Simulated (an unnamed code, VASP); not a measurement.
# PbF2 (Fluorocronite): VASP beside the unnamed code

Aim: how closely do two programs agree when they are given the same cell, functional and k mesh?

Main program and level: unnamed code; plane waves, with VASP 6.6.1 beside it; band structure at PBE, band structure at r2SCAN and band structure at r2SCAN, spin-orbit coupling.

The database entry behind the starting cell differs from later determinations by our own check (about 0.2 % short, mineral), so it need not match the best structure at ambient conditions.

## (1) The structure

It takes space group Fm-3m (No. 225, cubic). Conventional cell: a = 5.931 Å, b = 5.931 Å, c = 5.931 Å, α = 90.00°, β = 90.00°, γ = 90.00°. Pb has 8 F at 2.57 Å nearest. F has 4 Pb at 2.57 Å nearest. Farther neighbours and most contacts between anions are not listed.

Coordinates:

```
Pb F
1.0
     0.00000    2.96530    2.96530
     2.96530    0.00000    2.96530
     2.96530    2.96530    0.00000
Pb F
1 2
Direct
  0.00000 0.00000 0.00000
  0.75000 0.75000 0.75000
  0.25000 0.25000 0.25000
```

## (2) VASP: band structure, PBE

Levels along a path test the potential and the projectors away from the mesh points.

Lines of VASP's logs that name or quote its potential files are left out.

INCAR reads:

```
SYSTEM = PbF2
PREC = Accurate
ENCUT = 460
EDIFF = 1E-06
NELM = 100
ISMEAR = 0
SIGMA = 0.03
LREAL = .FALSE.
ALGO = Normal
GGA = PE
NBANDS = 27
LORBIT = 11
LWAVE = .FALSE.
LCHARG = .FALSE.
KPAR = 4
LASPH = .TRUE.
```

POSCAR reads:

```
PbF2
1.0
    0.0000000000      2.9653000000      2.9653000000
    2.9653000000      0.0000000000      2.9653000000
    2.9653000000      2.9653000000      0.0000000000
Pb F
1 2
Direct
    0.0000000000      0.0000000000      0.0000000000
    0.7500000000      0.7500000000      0.7500000000
    0.2500000000      0.2500000000      0.2500000000
```

KPOINTS reads:

```
Automatic mesh
0
Gamma
6 6 6
0 0 0
```

KPOINTS_OPT reads:

```
Line mode
10
Line-mode
Reciprocal
  0.00000000   0.00000000   0.00000000 GAMMA
  0.50000000   0.00000000   0.50000000 X

  0.50000000   0.00000000   0.50000000 X
  0.50000000   0.25000000   0.75000000 W

  0.50000000   0.25000000   0.75000000 W
  0.37500000   0.37500000   0.75000000 K

  0.37500000   0.37500000   0.75000000 K
  0.00000000   0.00000000   0.00000000 GAMMA

  0.00000000   0.00000000   0.00000000 GAMMA
  0.50000000   0.50000000   0.50000000 L

  0.50000000   0.50000000   0.50000000 L
  0.62500000   0.25000000   0.62500000 U

  0.62500000   0.25000000   0.62500000 U
  0.50000000   0.25000000   0.75000000 W

  0.50000000   0.25000000   0.75000000 W
  0.50000000   0.50000000   0.50000000 L

  0.50000000   0.50000000   0.50000000 L
  0.37500000   0.37500000   0.75000000 K

  0.62500000   0.25000000   0.62500000 U
  0.50000000   0.00000000   0.50000000 X
```

PAW data sets: Pb_d and F (PBE family, release 64).

Run with:

```
> mpirun -np 4 vasp_std
```

Numbers of over 12 decimals in the logs are rounded to 6 here.

Log:

```text
[banner, memory and clock lines left out]
running    4 mpi-ranks, on    1 nodes
 distrk:  each k-point on    1 cores,    4 groups
 distr:  one band on    1 cores,    1 groups

 POSCAR found type information on POSCAR PbF
 POSCAR found :  2 types and       3 ions
 LDA part: xc-table for (Slater+PW92), standard interpolation
 POSCAR, INCAR and KPOINTS ok, starting setup
 FFT: planning ... GRIDC
 FFT: planning ... GRID_SOFT
 FFT: planning ... GRID
 WAVECAR not read
 entering main loop
       N       E                     dE             d eps       ncg     rms          rms(c)
DAV:   1     0.262356039820E+03    0.26236E+03   -0.13075E+04   896   0.108E+03
DAV:   2     0.536581735526E+01   -0.25699E+03   -0.23899E+03   935   0.331E+02
DAV:   3    -0.157681281319E+02   -0.21134E+02   -0.20927E+02   982   0.102E+02
DAV:   4    -0.162526376977E+02   -0.48451E+00   -0.48418E+00   997   0.162E+01
DAV:   5    -0.162677440614E+02   -0.15106E-01   -0.15105E-01  1144   0.292E+00    0.794E+00
DAV:   6    -0.143512743807E+02    0.19165E+01   -0.70372E+00  1231   0.179E+01    0.263E+00
DAV:   7    -0.143483387940E+02    0.29356E-02   -0.40372E-01   944   0.314E+00    0.158E+00
DAV:   8    -0.143444685663E+02    0.38702E-02   -0.10246E-01   933   0.276E+00    0.602E-01
DAV:   9    -0.143402855250E+02    0.41830E-02   -0.16662E-02  1146   0.816E-01    0.103E-01
DAV:  10    -0.143414451661E+02   -0.11596E-02   -0.14923E-03   930   0.286E-01    0.386E-02
DAV:  11    -0.143414106898E+02    0.34476E-04   -0.11796E-04   983   0.839E-02    0.110E-02
DAV:  12    -0.143414213765E+02   -0.10687E-04   -0.30482E-05   939   0.422E-02    0.753E-03
DAV:  13    -0.143414210157E+02    0.36079E-06   -0.49413E-06   957   0.199E-02
   1 F= -.14341421E+02 E0= -.14341421E+02  d E =-.117521E-27
 Start KPOINTS_OPT (optional k-point list driver)
k-point batch [1-16\100]
       N       E                     dE             ncg
DAV:   1     0.123494972931E+04   -0.89346E+04      904
DAV:   2    -0.296502201911E+04   -0.42000E+04      933
DAV:   3    -0.336238654399E+04   -0.39736E+03      980
DAV:   4    -0.337279533780E+04   -0.10409E+02     1080
DAV:   5    -0.337311272661E+04   -0.31739E+00     1142
DAV:   6    -0.337312447256E+04   -0.11746E-01     1136
DAV:   7    -0.337312505555E+04   -0.58299E-03     1203
DAV:   8    -0.337312505891E+04   -0.33537E-05      978
DAV:   9    -0.337312505896E+04   -0.56880E-07      683
[...]
k-point batch [97-100\100]
       N       E                     dE             ncg
DAV:   1     0.109794050345E+05   -0.33981E+04      227
DAV:   2     0.995551688916E+04   -0.10239E+04      235
DAV:   3     0.985522389793E+04   -0.10029E+03      240
DAV:   4     0.985262909735E+04   -0.25948E+01      304
DAV:   5     0.985255251997E+04   -0.76577E-01      296
DAV:   6     0.985254990435E+04   -0.26156E-02      314
DAV:   7     0.985254975757E+04   -0.14678E-03      304
DAV:   8     0.985254975702E+04   -0.54722E-06      247
```

From OUTCAR (step 2):

```text
ion  position               nearest neighbor table
   1  0.000  0.000  0.000-   2 2.57   3 2.57   2 2.57   2 2.57   2 2.57   3 2.57   3 2.57   3 2.57

  LATTYP: Found a face centered cubic cell.
 ALAT       =     5.9306000000

 Subroutine GETGRP returns: Found 48 space group operations
 (whereof 48 operations were pure point group operations)

The static configuration has the point symmetry O_h .

 Found     16 irreducible k-points:

   k-points           NKPTS =     16   k-points in BZ     NKDIM =     16   number of bands    NBANDS=     27

   dimension x,y,z NGX =    30 NGY =   30 NGZ =   30
   dimension x,y,z NGXF=    60 NGYF=   60 NGZF=   60

   ENCUT  =  460.0 eV  33.81 Ry    5.81 a.u.   7.33  7.33  7.33*2*pi/ulx,y,z

   NELECT =      28.0000    total number of electrons

 k-points in reciprocal lattice and weights: Automatic mesh
   0.00000000  0.00000000  0.00000000       0.005
   0.16666667  0.00000000  0.00000000       0.037
   0.33333333  0.00000000  0.00000000       0.037
   0.50000000  0.00000000  0.00000000       0.019
   0.16666667  0.16666667  0.00000000       0.028
   0.33333333  0.16666667  0.00000000       0.111
   0.50000000  0.16666667  0.00000000       0.111
  -0.33333333  0.16666667  0.00000000       0.111
  -0.16666667  0.16666667  0.00000000       0.056
[...]
-0.33333333  0.33333333  0.16666667       0.111
  -0.33333333  0.50000000  0.16666667       0.056

 average (electrostatic) potential at core
       1 -93.0736       2 -75.3207       3 -75.3207

 E-fermi :   2.0727

 k-point     1 :       0.0000    0.0000    0.0000
  band No.  band energies     occupation
    ...
     10      -0.5993      2.00000
     11      -0.5993      2.00000
     12      -0.1028      2.00000
     13      -0.1028      2.00000
     14      -0.1028      2.00000
     15       8.6426      0.00000
     16       8.6426      0.00000
     17       8.6426      0.00000
     18      12.5066      0.00000
     19      17.0159      0.00000
    ...

 k-point     2 :       0.1667    0.0000    0.0000
  band No.  band energies     occupation
    ...
     10      -0.6508      2.00000
     11      -0.6508      2.00000
     12      -0.1453      2.00000
     13      -0.1453      2.00000
     14       0.5388      2.00000
     15       7.8424      0.00000
     16       8.8603      0.00000
     17       8.8603      0.00000
     18      13.9083      0.00000
     19      16.3852      0.00000
    ...

 k-point     3 :       0.3333    0.0000    0.0000
  band No.  band energies     occupation
    ...
     10      -0.7523      2.00000
     11      -0.7523      2.00000
     12      -0.2292      2.00000
     13      -0.2292      2.00000
     14       1.4454      2.00000
     15       7.0886      0.00000
     16       9.3056      0.00000
     17       9.3056      0.00000
     18      15.0715      0.00000
     19      15.7831      0.00000
    ...

  Total        0.3671004      0.3671004      0.3671004     -0.0000000      0.0000000      0.0000000
  in kB       11.2787140     11.2787140     11.2787140     -0.0000000      0.0000000      0.0000000
  external PRESSURE =      11.2787140 kB  Pullay stress =       0.0000000 kB

  energy-cutoff  :      460.00
  volume of cell :       52.15
      direct lattice vectors                 reciprocal lattice vectors
     0.000000000  2.965300000  2.965300000    -0.168617003  0.168617003  0.168617003
     2.965300000  0.000000000  2.965300000     0.168617003 -0.168617003  0.168617003
     2.965300000  2.965300000  0.000000000     0.168617003  0.168617003 -0.168617003

 POSITION                                       TOTAL-FORCE (eV/Angst)
 -----------------------------------------------------------------------------------
      0.00000      0.00000      0.00000        -0.000000     -0.000000     -0.000000
      4.44795      4.44795      4.44795        -0.000000     -0.000000     -0.000000
      1.48265      1.48265      1.48265         0.000000      0.000000      0.000000
 -----------------------------------------------------------------------------------
    total drift:                                0.000000     -0.000000      0.000000

  FREE ENERGIE OF THE ION-ELECTRON SYSTEM (eV)
  ---------------------------------------------------
  free  energy   TOTEN  =       -14.3414210157 eV

  energy  without entropy=      -14.3414210157  energy(sigma->0) =      -14.34142102

 total charge
# of ion       s       p       d       tot
------------------------------------------
    1        1.555   0.285   9.866  11.706
    2        1.753   4.329   0.000   6.082
    3        1.753   4.329   0.000   6.082
--------------------------------------------------
tot          5.060   8.944   9.866  23.870

[... 3 further parts left out ...]
```

The run ends at a pressure of 1.13 GPa.

## (3) the unnamed code: band structure, PBE

The unnamed code runs on its default PAW (the set named soft_2) files.

The same cell, functional, mesh and smearing now go to the unnamed code, which takes its cutoff from its data sets.

input.yaml reads:

```yaml
crystal:
  lattice:
    - [0.0, 2.9653, 2.9653]
    - [2.9653, 0.0, 2.9653]
    - [2.9653, 2.9653, 0.0]
  atoms:
    - { symbol: Pb, position: [0.0, 0.0, 0.0] }
    - { symbol: F, position: [0.75, 0.75, 0.75] }
    - { symbol: F, position: [0.25, 0.25, 0.25] }
hamiltonian:
  xc: pbe
  pseudopotentials: { kind: paw }
kpoints:
  mp_grid: { grid: [6, 6, 6] }
  band_path:
    path:
      - [0.0, 0.0, 0.0]
      - [0.16667, 0.0, 0.16667]
      - [0.33333, 0.0, 0.33333]
      - [0.5, 0.0, 0.5]
      - [0.5, 0.08333, 0.58333]
      - [0.5, 0.19444, 0.69444]
      - [0.5, 0.25, 0.75]
      - [0.45833, 0.29167, 0.75]
      - [0.40278, 0.34722, 0.75]
      - [0.375, 0.375, 0.75]
      - [0.20833, 0.20833, 0.41667]
      - [0.08333, 0.08333, 0.16667]
      - [0.0, 0.0, 0.0]
      - [0.22222, 0.22222, 0.22222]
      - [0.38889, 0.38889, 0.38889]
      - [0.51389, 0.47222, 0.51389]
      - [0.55556, 0.38889, 0.55556]
      - [0.61111, 0.27778, 0.61111]
      - [0.61111, 0.25, 0.63889]
      - [0.56944, 0.25, 0.68056]
      - [0.51389, 0.25, 0.73611]
      - [0.5, 0.27778, 0.72222]
      - [0.5, 0.38889, 0.61111]
      - [0.5, 0.47222, 0.52778]
      - [0.48611, 0.48611, 0.52778]
      - [0.43056, 0.43056, 0.63889]
      - [0.38889, 0.38889, 0.72222]
      - [0.59722, 0.19444, 0.59722]
      - [0.55556, 0.11111, 0.55556]
      - [0.5, 0.0, 0.5]
    npoints: 1
scf:
  occupations: { method: gaussian, width: 0.03 }
  n_extra_bands: 7
output:
  forces: true
  stress: true
  eigenvalues: true
```

Run with:

```
> dft run input.yaml --threads 2 --pin off --max-ram 4608MiB --backend cpu --events-out ev --progress --plain --runs-dir out
```

Log:

```text
scf.n_extra_bands = 7 over 14 filled bands (N_el = 28.0): the run solves 21 bands
Engine: dft, aarch64-unknown-linux-gnu
Pseudopotentials: kind: paw
Pseudopotential: Pb, paw, valence charge 14, recommended cutoff 420 eV (normal), Pb.paw
Pseudopotential: F, paw, valence charge 7, recommended cutoff 420 eV (normal), F.paw
Functional definition: PBE
  parameter kappa = 0.804
  parameter beta = 0.066725
  exchange = pbe_x(kappa = kappa, mu = beta*pi^2/3)
  correlation = pbe_c(beta = beta)
Crystal: 3 atoms, lattice volume = 52.148 Å³
Basis set: ecut = 420 eV, 965 PW (Γ), exchange–correlation on 60×60×60 points (8 copies of the dense FFT grid, shifted against one another)
Bands: 21, of which v1, the nominal top of the filled ones, is band 14 counted from 1 (13 counted from 0)
Symmetry: 48 space group operations
Space group: Fm-3m (ITA 225), of the structure as read, at distance tolerance 3.7e-5 Å
k-points: 16 of 216
Non-local potential: Pb, projectors of the file, l = 0: 2, l = 1: 2, l = 2: 2, l = 3: 2
Non-local potential: F, projectors of the file, l = 0: 2, l = 1: 2, l = 2: 1
PAW form: soft (Blöchl's): semilocal exchange-correlation on the pseudo side does not see the compensation charge
PAW one-centre angular grid: Pb, 590 points (default); XC on 64 Gauss nodes
PAW one-centre angular grid: F, 110 points (default); XC on 64 Gauss nodes
Initial density: superposition of atomic densities (neutral atoms: chi_scale 0, normalization atom), corrected by the library's trained network
Initial wavefunctions: pseudopotential atomic-orbital guess
Functional: x = pbe(κ = 0.804, μ = 0.219515), c = pbe(β = 0.066725)
SCF iter   1: F=—  HF=-13524.697795 eV  |F-HF|=—  |Δ(HF+E_count)|=         —  Δρ=4.87e-4  dr2=6.36e-5  ethr=1.77e-3  ⟨swp⟩=6.1  Hψ=1744  notcnv=0
preconditioner: auto → none  [insulator: Δε(μ)=4.439 eV  Ē_g=20.458 eV  σ=0.030 eV  W_gap=1.00  n_scr=14 (ndim 8)  ℏωp=27.2 eV  f_vac=0.132  D(μ)=0.00/eV (n_scr^D=0)  ε∞_Penn≈2.8]
SCF iter   2: F=—  HF=-13524.697010 eV  |F-HF|=—  |Δ(HF+E_count)|=   7.85e-4  Δρ=4.77e-4  dr2=5.42e-5  ethr=2.27e-7  ⟨swp⟩=3.1  Hψ=871  notcnv=0  defer=29
SCF iter   3: F=—  HF=-13524.697038 eV  |F-HF|=—  |Δ(HF+E_count)|=   2.81e-5  Δρ=2.09e-4  dr2=6.63e-6  ethr=1.93e-7  ⟨swp⟩=2.5  Hψ=459  notcnv=0  defer=29
SCF iter   4: F=—  HF=-13524.697082 eV  |F-HF|=—  |Δ(HF+E_count)|=   4.37e-5  Δρ=1.46e-4  dr2=6.92e-6  ethr=2.37e-8  ⟨swp⟩=2.0  Hψ=520  notcnv=0  defer=29
SCF iter   5: F=—  HF=-13524.697080 eV  |F-HF|=—  |Δ(HF+E_count)|=   1.49e-6  Δρ=3.67e-5  dr2=4.76e-7  ethr=2.37e-8  ⟨swp⟩=2.1  Hψ=509  notcnv=0  defer=29
SCF iter   6: F=-13524.697080 eV  HF=-13524.697080 eV  |F-HF|=1.01e-9  |Δ(HF+E_count)|=   1.96e-7  Δρ=2.73e-6  dr2=1.70e-9  ethr=3.57e-10  ⟨swp⟩=7.3  Hψ=1777  notcnv=0
SCF 1 converged in 6 iterations: F = -13524.697080 eV  dr2 = 1.70e-9
  greatest PAW one-centre occupation: 0.984 electrons in one spin orbital (limit 2), on the Pb atom at site 0 (counted from 0), in its partial waves of l = 2
NSCF: frozen V_eff on 30 k-points
SCF converged after 6 iterations
Free energy (F): -13524.697080 eV
Harris-Foulkes:  -13524.697080 eV  (|F-HF|=1.01e-9)
Internal energy: -13524.697080 eV  (E = F + TS)
E sigma→0 (E₀):  -13524.697080 eV
Fermi energy:    7.203118 eV
--- Per-component energies (eV) ---
  E_band       = -123.479266
  E_kinetic    = 698.603638
  E_local      = -2255.879863  (includes V_loc(G=0)·N_el)
  E_nonlocal   = 496.985574
  E_hartree    = 866.861416
  E_xc         = -381.842959
  E_vxc        = -338.402015  (∫ρ·V_xc dr)
  E_paw        = -10801.716790  (= ΣΔE_a)
  E_vpaw       = -458.513365  (= ΣTr[D̂ρ^β])
  E_aug_tail   = 0.004115  (compensation charges beyond the density's cutoff)
  E_ewald      = -2147.712213
  E_smearing   = -0.000000  (= −TS)
  E_closure    = 0.000000  (closes the sum)
  Σ components = -13524.697080   (vs F -13524.697080, Δ=0.00e0)
--- Forces (eV/Å), atoms counted from 1 ---
  atom   1  Pb    -0.00000000     0.00000000     0.00000000
  atom   2  F     -0.00000000    -0.00000000     0.00000000
  atom   3  F      0.00000000    -0.00000000     0.00000000
  max |Σ_I F_I| component: 2.31e-17 eV/Å
--- Stress (GPa, compression-positive) ---
        2.552632       0.000000      -0.000000
       -0.000000       2.552632       0.000000
        0.000000      -0.000000       2.552632
  P = ⅓ Tr σ = 2.5526 GPa (25.526 kbar)
--- Band table (eV; the first three rows and the last of 16) ---
  k-point 0: bands = [... 10 lower, 2.5334, 3.0273, 3.0273, 3.0273, 11.7791, 11.7791, 11.7791, 15.6456, ... 3 higher]
  k-point 1: bands = [... 10 lower, 2.4803, 2.9853, 2.9853, 3.6706, 10.9791, 11.9963, 11.9963, 17.0445, ... 3 higher]
  k-point 2: bands = [... 10 lower, 2.3787, 2.9014, 2.9014, 4.5799, 10.2238, 12.4406, 12.4406, 18.2043, ... 3 higher]
  k-point 15: bands = [... 10 lower, 2.8428, 3.3942, 3.5007, 4.9692, 10.2561, 11.9103, 12.5616, 14.8514, ... 3 higher]
```

It took 2.2 s on 2 threads of Arm Neoverse N1, shared host; peak memory 0.29 GiB; 3.9 s of CPU time.

Reading the cycles: dr2 is the Hartree energy of the density residual (eV), the measure of convergence; HF is the Harris–Foulkes estimate of the energy, which meets the free energy F at convergence.

## (4) Differences

Known differences besides the PAW data sets themselves: the cutoff is 420 eV in the unnamed code and 460 eV in VASP. Total energies have different zeros and are not compared.

The two programs side by side:

| quantity | unnamed code | VASP | difference |
| --- | --- | --- | --- |
| pressure (GPa) | 2.55 | 1.13 | +1.42 |
| gap over the path points (eV) | 4.420 | 4.420 | 0.000 |

Levels at points of the path, from each program's valence-band top (eV; 4 filled, then empty):

| k (reciprocal lattice) | unnamed code | VASP |
| --- | --- | --- |
| 0.000 0.000 0.000 | -2.47 -1.98 -1.98 -1.98 6.78 6.78 6.78 | -2.46 -1.97 -1.97 -1.97 6.78 6.78 6.78 |
| 0.167 0.000 0.167 | -2.26 -1.83 -1.83 -1.43 5.69 7.09 7.09 | -2.25 -1.82 -1.82 -1.42 5.69 7.10 7.10 |
| 0.333 0.000 0.333 | -1.80 -1.64 -1.64 -0.55 4.66 7.65 7.65 | -1.79 -1.63 -1.63 -0.55 4.66 7.66 7.66 |
| 0.500 0.000 0.500 | -1.56 -1.56 -1.56 -0.15 4.42 7.89 7.89 | -1.55 -1.55 -1.55 -0.15 4.42 7.90 7.90 |
| 0.500 0.083 0.583 | -1.73 -1.59 -1.53 -0.11 4.65 7.61 7.75 | -1.72 -1.58 -1.52 -0.11 4.65 7.61 7.75 |
| 0.500 0.194 0.694 | -2.33 -1.61 -1.50 -0.02 5.51 6.63 7.52 | -2.32 -1.60 -1.49 -0.02 5.51 6.63 7.53 |
| 0.500 0.250 0.750 | -2.68 -1.62 -1.50 0.00 6.06 6.06 7.49 | -2.67 -1.61 -1.49 0.00 6.06 6.06 7.49 |
| 0.458 0.292 0.750 | -2.42 -1.63 -1.51 -0.01 5.67 6.43 7.56 | -2.41 -1.62 -1.50 -0.01 5.67 6.43 7.56 |
| 0.403 0.347 0.750 | -2.12 -1.68 -1.56 -0.03 5.36 6.65 7.82 | -2.11 -1.68 -1.55 -0.03 5.36 6.66 7.83 |
| 0.375 0.375 0.750 | -2.07 -1.71 -1.57 -0.03 5.32 6.67 7.88 | -2.06 -1.70 -1.56 -0.03 5.32 6.68 7.89 |

Among the levels compared (up to four filled and three empty ones at each point), filled levels agree within 10 meV and empty ones within 7 meV. The unnamed code's pressure holds a Pulay correction of 0.47 GPa; VASP's holds none.

## (5) What moves the difference

The difference is large enough to ask for its cause, so further runs change the set-up of one program at a time, as the table lists.

| run | difference in pressure (GPa) |
| --- | --- |
| as above | 1.4 |
| unnamed code's all-electron LAPW method | 1.4 |
| unnamed code's larger PAW set (cutoff 1300 eV) | 1.4 |
| norm-conserving potentials (cutoff 1320 eV) | 1.4 |

Wall times of the further runs, in the table's order: the unnamed code 16 s, the unnamed code 11 s and the unnamed code 14 s, on 2 threads of Arm Neoverse N1, shared host.

(Continued in part 2 of 2.)

[Lines on the potential files, build, host, timing and source positions are cut from VASP's logs without a mark.]

[Logs are printed without paths, hosts, clocks, repeated set-up lines and the standing remarks that a program may print on its own settings, such as how far it seeks lower states.]

[Hosts, paths, dates, database ids (printed as entryN), source tags and the programs' standing remarks are cut or masked in the printed files.]
